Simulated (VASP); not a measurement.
# G0W0 gap of CdS (Greenockite) against strain

Wanted: the deformation potential of the gap of CdS (Greenockite), from G0W0. The cell is of the wurtzite type, one of the forms listed for this formula. The start is a cell from a database of measured crystal structures.

Main program and level: VASP 6.6.1; PBE; plane waves and PAW (Cd, S), in the first sound run; inputs show where later runs differ.

The database entry behind the starting cell differs from later determinations by our own check (about 0.35 % long), so it need not match the best structure at ambient conditions.

## (1) Set-up

The structure is hexagonal, space group P6_3mc (No. 186). The conventional cell has a = 4.150 Å, b = 4.150 Å, c = 6.737 Å, α = 90.00°, β = 90.00°, γ = 120.00°. Cd has 4 S at 2.53 to 2.54 Å nearest. Nearest to S lie 4 Cd at 2.53 to 2.54 Å. Farther neighbours and most contacts between anions are not listed.

## (2) Relaxation

The atoms are relaxed first inside the given cell, which is kept (ISIF = 2), since band edges depend on the positions.

File INCAR:

```
SYSTEM = CdS
PREC = Accurate
ENCUT = 400
EDIFF = 1E-06
NELM = 100
ISMEAR = 0
SIGMA = 0.05
LREAL = .FALSE.
ALGO = Normal
GGA = PE
NBANDS = 24
LWAVE = .FALSE.
LCHARG = .FALSE.
KPAR = 8
IBRION = 2
NSW = 60
ISIF = 2
EDIFFG = -0.01
```

File POSCAR:

```
CdS
1.0
    4.1500000000      0.0000000000      0.0000000000
   -2.0750000000      3.5940054257      0.0000000000
    0.0000000000      0.0000000000      6.7370000000
Cd S
2 2
Direct
    0.6666666667      0.3333333333      0.5000000000
    0.3333333333      0.6666666667      0.0000000000
    0.6666666667      0.3333333333      0.8750000000
    0.3333333333      0.6666666667      0.3750000000
```

File KPOINTS:

```
Automatic mesh
0
Gamma
6 6 3
0 0 0
```

Potentials, in the order of the species: Cd and S (PBE family, release 64).

Run with:

```
mpirun -np 8 vasp_std
```

The program printed:

```text
[banner, memory and clock lines left out]
running    8 mpi-ranks, on    1 nodes
 distrk:  each k-point on    1 cores,    8 groups
 distr:  one band on    1 cores,    1 groups

 POSCAR found type information on POSCAR CdS
 POSCAR found :  2 types and       4 ions
|                                                                             |
|           W    W    AA    RRRRR   N    N  II  N    N   GGGG   !!!           |
|           W    W   A  A   R    R  NN   N  II  NN   N  G    G  !!!           |
|           W    W  A    A  R    R  N N  N  II  N N  N  G       !!!           |
|           W WW W  AAAAAA  RRRRR   N  N N  II  N  N N  G  GGG   !            |
|           WW  WW  A    A  R   R   N   NN  II  N   NN  G    G                |
|           W    W  A    A  R    R  N    N  II  N    N   GGGG   !!!           |
|                                                                             |
|     For optimal performance we recommend to set                             |
|       NCORE = 2 up to number-of-cores-per-socket                            |
|     NCORE specifies how many cores store one orbital (NPAR=cpu/NCORE).      |
|     This setting can greatly improve the performance of VASP for DFT.       |
|     The default, NCORE=1 might be grossly inefficient on modern             |
|     multi-core architectures or massively parallel machines. Do your        |
|     Unfortunately you need to use the default for GW and RPA                |
|     calculations (for HF NCORE is supported but not extensively tested      |
|     yet).                                                                   |
|                                                                             |

 LDA part: xc-table for (Slater+PW92), standard interpolation
 POSCAR, INCAR and KPOINTS ok, starting setup
 FFT: planning ... GRIDC
 FFT: planning ... GRID_SOFT
 FFT: planning ... GRID
 WAVECAR not read
 entering main loop
       N       E                     dE             d eps       ncg     rms          rms(c)
DAV:   1     0.213462174611E+03    0.21346E+03   -0.15264E+04   672   0.112E+03
DAV:   2    -0.302904191102E+01   -0.21649E+03   -0.21062E+03   768   0.307E+02
DAV:   3    -0.132555419498E+02   -0.10227E+02   -0.10197E+02   800   0.703E+01
DAV:   4    -0.133498266474E+02   -0.94285E-01   -0.94255E-01   848   0.647E+00
DAV:   5    -0.133515543343E+02   -0.17277E-02   -0.17276E-02   832   0.838E-01    0.112E+01
DAV:   6    -0.122811654006E+02    0.10704E+01   -0.22323E+00   904   0.153E+01    0.887E+00
DAV:   7    -0.122628803599E+02    0.18285E-01   -0.81487E-01   776   0.496E+00    0.398E+00
DAV:   8    -0.122590168949E+02    0.38635E-02   -0.10709E-01   832   0.333E+00    0.548E-01
DAV:   9    -0.122574497629E+02    0.15671E-02   -0.18701E-02   848   0.173E+00    0.164E-01
DAV:  10    -0.122576279489E+02   -0.17819E-03   -0.14772E-03   824   0.400E-01    0.117E-01
DAV:  11    -0.122577248408E+02   -0.96892E-04   -0.20565E-04   840   0.101E-01    0.106E-01
DAV:  12    -0.122577680169E+02   -0.43176E-04   -0.15295E-04   744   0.671E-02    0.218E-02
DAV:  13    -0.122577729981E+02   -0.49813E-05   -0.15980E-05   840   0.293E-02    0.741E-03
DAV:  14    -0.122577735292E+02   -0.53105E-06   -0.33146E-06   616   0.180E-02
   1 F= -.12257774E+02 E0= -.12257774E+02  d E =-.122578E+02
 curvature:   0.00 expect dE= 0.000E+00 dE for cont linesearch  0.000E+00
 trial: gam= 0.00000 g(F)=  0.923E-03 g(S)=  0.000E+00 ort = 0.000E+00 (trialstep = 0.100E+01)
 search vector abs. value=  0.923E-03
 bond charge predicted
       N       E                     dE             d eps       ncg     rms          rms(c)
DAV:   1    -0.122582001802E+02   -0.42718E-03   -0.25155E-01   672   0.299E+00    0.149E-01
DAV:   2    -0.122584713319E+02   -0.27115E-03   -0.30669E-03   832   0.346E-01    0.465E-02
DAV:   3    -0.122584658928E+02    0.54390E-05   -0.27321E-05   792   0.366E-02    0.329E-02
DAV:   4    -0.122584637622E+02    0.21306E-05   -0.17588E-05   840   0.199E-02    0.692E-03
DAV:   5    -0.122584638581E+02   -0.95841E-07   -0.30190E-06   696   0.893E-03
   2 F= -.12258464E+02 E0= -.12258464E+02  d E =-.690329E-03
 trial-energy change:   -0.000690  1 .order   -0.000694   -0.000923   -0.000465
 step:   2.0137(harm=  2.0137)  dis= 0.00672  next Energy=   -12.258703 (dE=-0.929E-03)
 bond charge predicted
       N       E                     dE             d eps       ncg     rms          rms(c)
DAV:   1    -0.122584340815E+02    0.29681E-04   -0.25849E-01   672   0.303E+00    0.153E-01
DAV:   2    -0.122587125705E+02   -0.27849E-03   -0.31577E-03   824   0.351E-01    0.459E-02
DAV:   3    -0.122587071602E+02    0.54104E-05   -0.28135E-05   784   0.372E-02    0.324E-02
DAV:   4    -0.122587051495E+02    0.20107E-05   -0.17470E-05   848   0.198E-02    0.688E-03
DAV:   5    -0.122587052597E+02   -0.11022E-06   -0.29717E-06   704   0.888E-03
   3 F= -.12258705E+02 E0= -.12258705E+02  d E =-.931731E-03
 curvature:  -1.01 expect dE=-0.279E-06 dE for cont linesearch -0.279E-06
 trial: gam=-0.01703 g(F)=  0.277E-06 g(S)=  0.000E+00 ort = 0.160E-04 (trialstep = 0.120E+01)
 search vector abs. value=  0.183E-09
 reached required accuracy - stopping structural energy minimisation
```

Wall time 11 s (8 MPI ranks of AMD EPYC 7R43, shared host); peak memory 1.4 GiB.

Lines that name or quote the potential files are left out of all logs, and their timing lines are given in words.

Parts of OUTCAR (step 2):

```text
ion  position               nearest neighbor table
   1  0.667  0.333  0.500-   3 2.53   4 2.54   4 2.54   4 2.54
   2  0.333  0.667  0.000-   4 2.53   3 2.54   3 2.54   3 2.54
   3  0.667  0.333  0.875-   1 2.53   2 2.54   2 2.54   2 2.54
   4  0.333  0.667  0.375-   2 2.53   1 2.54   1 2.54   1 2.54

  LATTYP: Found a hexagonal cell.
 ALAT       =     4.1500000000
 C/A-ratio  =     1.6233734940

 Subroutine GETGRP returns: Found 12 space group operations
 (whereof  6 operations were pure point group operations)

The static configuration has the point symmetry C_3v.
 The point group associated with its full space group is C_6v.

 Found     14 irreducible k-points:

   k-points           NKPTS =     14   k-points in BZ     NKDIM =     14   number of bands    NBANDS=     24

   dimension x,y,z NGX =    28 NGY =   28 NGZ =   48
   dimension x,y,z NGXF=    56 NGYF=   56 NGZF=   96

   ENCUT  =  400.0 eV  29.40 Ry    5.42 a.u.   6.77  6.77 10.99*2*pi/ulx,y,z

   NELECT =      36.0000    total number of electrons

 k-points in reciprocal lattice and weights: Automatic mesh
   0.00000000  0.00000000  0.00000000       0.009
   0.16666667  0.00000000  0.00000000       0.056
   0.33333333 -0.00000000  0.00000000       0.056
   0.50000000 -0.00000000  0.00000000       0.028
   0.16666667  0.16666667  0.00000000       0.056
   0.33333333  0.16666667  0.00000000       0.111
   0.33333333  0.33333333  0.00000000       0.019
   0.00000000  0.00000000  0.33333333       0.019
   0.16666667  0.00000000  0.33333333       0.111
[...]
0.33333333  0.16666667  0.33333333       0.222
   0.33333333  0.33333333  0.33333333       0.037

 average (electrostatic) potential at core
       1 -39.3608       2 -39.3608       3 -89.2379       4 -89.2379

 E-fermi :   1.4435

 k-point     1 :       0.0000    0.0000    0.0000
  band No.  band energies     occupation
    ...
     14       0.4601      2.00000
     15       0.4601      2.00000
     16       1.1700      2.00000
     17       1.2063      2.00000
     18       1.2063      2.00000
     19       2.4058      0.00000
     20       3.9762      0.00000
     21       7.6775      0.00000
     22       7.6775      0.00000
     23       8.0127      0.00000
    ...

 k-point     2 :       0.1667    0.0000    0.0000
  band No.  band energies     occupation
    ...
     14      -0.4997      2.00000
     15       0.0105      2.00000
     16       0.1471      2.00000
     17       0.9718      2.00000
     18       1.0199      2.00000
     19       3.5469      0.00000
     20       4.8367      0.00000
     21       6.9755      0.00000
     22       8.0224      0.00000
     23       8.0461      0.00000
    ...

 k-point     3 :       0.3333   -0.0000    0.0000
  band No.  band energies     occupation
    ...
     14      -1.7189      2.00000
     15      -1.3011      2.00000
     16      -0.3953      2.00000
     17       0.4056      2.00000
     18       0.6459      2.00000
     19       4.6305      0.00000
     20       5.1969      0.00000
     21       6.5909      0.00000
     22       7.4193      0.00000
     23       8.3037      0.00000
    ...

  Total        1.2356792      1.2356792      1.3198534      0.0000000     -0.0000000      0.0000000
  in kB       19.7025725     19.7025725     21.0447076      0.0000000     -0.0000000      0.0000000
  external PRESSURE =      20.1499508 kB  Pullay stress =       0.0000000 kB

  energy-cutoff  :      400.00
  volume of cell :      100.48
      direct lattice vectors                 reciprocal lattice vectors
     4.150000000  0.000000000  0.000000000     0.240963855  0.139120547  0.000000000
    -2.075000000  3.594005426  0.000000000     0.000000000  0.278241094  0.000000000
     0.000000000  0.000000000  6.737000000     0.000000000  0.000000000  0.148434021

 POSITION                                       TOTAL-FORCE (eV/Angst)
 -----------------------------------------------------------------------------------
      2.07500      1.19800      3.36178        -0.000000     -0.000000     -0.001199
     -0.00000      2.39600      6.73028        -0.000000      0.000000     -0.001199
      2.07500      1.19800      5.90159         0.000000     -0.000000      0.001199
     -0.00000      2.39600      2.53309         0.000000     -0.000000      0.001199
 -----------------------------------------------------------------------------------
    total drift:                               -0.000000      0.000000     -0.000705

  FREE ENERGIE OF THE ION-ELECTRON SYSTEM (eV)
  ---------------------------------------------------
  free  energy   TOTEN  =       -12.2587052597 eV

  energy  without entropy=      -12.2587052597  energy(sigma->0) =      -12.25870526

 reached required accuracy - stopping structural energy minimisation

[... 3 further parts left out ...]
```

CONTCAR:

```
CdS
   1.00000000000000
     4.1500000000000004    0.0000000000000000    0.0000000000000000
    -2.0750000000000002    3.5940054256999998    0.0000000000000000
     0.0000000000000000    0.0000000000000000    6.7370000000000001
  Cd              S
     2     2
Direct
     0.6666666667000030    0.3333333332999970    0.4990026893054094
     0.3333333332999970    0.6666666667000030    0.9990026893054095
     0.6666666667000030    0.3333333332999970    0.8759973106945905
     0.3333333332999970    0.6666666667000030    0.3759973106945906
```

The run keeps the 12 symmetry operations of its start, so it cannot find a distortion of lower symmetry.

Relaxation path:

```tsv
step	energy less that of the first step (eV)	largest force (eV/Å)
1	0.0000	0.0692
2	-0.0007	0.0348
3	-0.0009	0.0012
```

Final coordinates:

```
Cd S
1.0
     4.15000    0.00000    0.00000
    -2.07500    3.59401    0.00000
     0.00000    0.00000    6.73700
Cd S
2 2
Direct
  0.66667 0.33333 0.49900
  0.33333 0.66667 0.99900
  0.66667 0.33333 0.87600
  0.33333 0.66667 0.37600
```

Numbers from this step:

```
free energy (TOTEN) : -12.26 eV
Fermi energy        : 1.444 eV
pressure            : 2.015 GPa
```

At PBE, with these data sets, the largest force is down to 0.0012 eV/Å.

(Part 1 of 5 ends here.)

[Lines on the potential files, build, host, timing and source positions are cut from VASP's logs without a mark.]

[Logs are printed without paths, hosts, clocks, repeated set-up lines and the standing remarks that a program may print on its own settings, such as how far it seeks lower states.]

[Hosts, paths, dates, database ids (printed as entryN), source tags and the programs' standing remarks are cut or masked in the printed files.]

[Pressures printed for these runs are not shown converged in the cutoff: they can be off by several GPa and have the wrong sign.]

[In band tables of VASP the shares of atoms and orbitals are scaled to a sum of 1 inside the atoms' spheres.]
